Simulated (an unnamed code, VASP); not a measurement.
This is a calculation of BPd4 for VASP 6.6.1.

INCAR

```
SYSTEM = BPd4
  PREC = Accurate
  ENCUT = 520
  EDIFF = 1E-6
  ISMEAR = -1
  SIGMA = 0.05
  LREAL = .FALSE.
  LASPH = .TRUE.
  NELM = 100
  ALGO = Normal
  ISIF = 2
  LWAVE = .FALSE.
  LCHARG = .FALSE.
  LMAXMIX = 4
  METAGGA = R2SCAN
  LMIXTAU = .TRUE.
  NBANDS = 30
```

Contents of KPOINTS:

```
regular mesh
0
G
  7 5 4
  0 0 0
```

Contents of POSCAR:

```
BPd4
1.0
    2.8920299704      0.0000000000      0.0000000000
    0.0000000000      4.3650077954      0.0000000000
    0.0000000000      0.0000000000      5.8563150000
Pd B
4 1
Direct
    0.5000000000      0.0000000000      0.1975780000
    0.0000000000      0.0000000000      0.6194700000
    0.0000000000      0.5000000000      0.3291640000
    0.5000000000      0.5000000000      0.8675610000
    0.5000000000      0.0000000000      0.8632270000
```

Contents of KPOINTS_OPT:

```
path GXSYGZURTZ,YT,UX,SR
10
line-mode
reciprocal
 0.0000000000  0.0000000000  0.0000000000  G
 0.5000000000  0.0000000000  0.0000000000  X

 0.5000000000  0.0000000000  0.0000000000  X
 0.5000000000  0.5000000000  0.0000000000  S

 0.5000000000  0.5000000000  0.0000000000  S
 0.0000000000  0.5000000000  0.0000000000  Y

 0.0000000000  0.5000000000  0.0000000000  Y
 0.0000000000  0.0000000000  0.0000000000  G

 0.0000000000  0.0000000000  0.0000000000  G
 0.0000000000  0.0000000000  0.5000000000  Z

 0.0000000000  0.0000000000  0.5000000000  Z
 0.5000000000  0.0000000000  0.5000000000  U

 0.5000000000  0.0000000000  0.5000000000  U
 0.5000000000  0.5000000000  0.5000000000  R

 0.5000000000  0.5000000000  0.5000000000  R
 0.0000000000  0.5000000000  0.5000000000  T

 0.0000000000  0.5000000000  0.5000000000  T
 0.0000000000  0.0000000000  0.5000000000  Z

 0.0000000000  0.5000000000  0.0000000000  Y
 0.0000000000  0.5000000000  0.5000000000  T

 0.5000000000  0.0000000000  0.5000000000  U
 0.5000000000  0.0000000000  0.0000000000  X

 0.5000000000  0.5000000000  0.0000000000  S
 0.5000000000  0.5000000000  0.5000000000  R
```

Potentials or basis: VASP PAW PBE potentials, release 64 (Pd, B).

Launch:

```console
$ cat potpaw_PBE.64/Pd/POTCAR potpaw_PBE.64/B/POTCAR > POTCAR
$ mpirun -np 1 vasp_std > vasp.out
```

Set up the same calculation for the unnamed code. Potentials there: unnamed-code PAW.

As run (the cutoff follows the program's own potentials):

input.yaml

```yaml
crystal:
  lattice:
    - [2.8920299704, 0.0, 0.0]
    - [0.0, 4.3650077954, 0.0]
    - [0.0, 0.0, 5.856315]
  atoms:
    - { symbol: Pd, position: [0.5, 0.0, 0.197578] }
    - { symbol: Pd, position: [0.0, 0.0, 0.61947] }
    - { symbol: Pd, position: [0.0, 0.5, 0.329164] }
    - { symbol: Pd, position: [0.5, 0.5, 0.867561] }
    - { symbol: B, position: [0.5, 0.0, 0.863227] }
hamiltonian:
  xc: r2scan
  pseudopotentials: { kind: paw }
kpoints:
  mp_grid: { grid: [7, 5, 4] }
  band_path:
    path:
      - [[0.0, 0.0, 0.0], [0.5, 0.0, 0.0], [0.5, 0.5, 0.0], [0.0, 0.5, 0.0], [0.0, 0.0, 0.0], [0.0, 0.0, 0.5], [0.5, 0.0, 0.5], [0.5, 0.5, 0.5], [0.0, 0.5, 0.5], [0.0, 0.0, 0.5]]
      - [[0.0, 0.5, 0.0], [0.0, 0.5, 0.5]]
      - [[0.5, 0.0, 0.5], [0.5, 0.0, 0.0]]
      - [[0.5, 0.5, 0.0], [0.5, 0.5, 0.5]]
    npoints: 14
scf:
  occupations: { method: fermi_dirac, width: 0.05 }
  n_extra_bands: 12
output:
  forces: true
  stress: true
  eigenvalues: true
  fatbands: false
```

Potentials or basis: unnamed-code PAW.

Launch:

```bash
$ dft run input.yaml --threads 2 --pin off --max-ram 5632MiB --backend cpu --events-out ev --progress --plain --runs-dir out
```

Both were run:

|  | VASP | unnamed code | unnamed code less VASP |
| --- | --- | --- | --- |
| gap on the k mesh at the Fermi level (eV) | none | none | - |
| pressure (GPa) | -4.0 | -4.6 | -0.63 |
| largest component of the traceless stress (GPa) | 0.28 | 0.45 | +0.169 |
| rms of the force components (eV/Å) | 0.074 | 0.096 | +0.0221 |

Atom by atom the forces differ by 0.025 eV/Å (rms over components). A gap of «none» marks a metal or a gap that the smearing closes. The two sets of potentials don't hold the same shells in valence.

Caveats: the PAW data sets were made with another functional, which shifts forces and pressure a little (VASP); the PAW data sets come from PBE, with cores solved anew for the run's functional, which leaves a small shift of forces and pressure (unnamed code).

Cost of the runs:

|  | VASP | unnamed code |
| --- | --- | --- |
| wall time | not given | 39 s |
| run on | 1 core | 2 threads |
| processor | Intel Xeon Platinum 8488C (Sapphire Rapids) | Arm Neoverse V2 |
| launch command | `mpirun -np 1 vasp_std > vasp.out` | `dft run input.yaml --threads 2 --pin off --max-ram 5632MiB --backend cpu --events-out ev --progress --plain --runs-dir out` |

Each time is that of a single run on a host shared with other jobs, which can slow it. A time includes anything else that the run computed. The unnamed code was a development build.
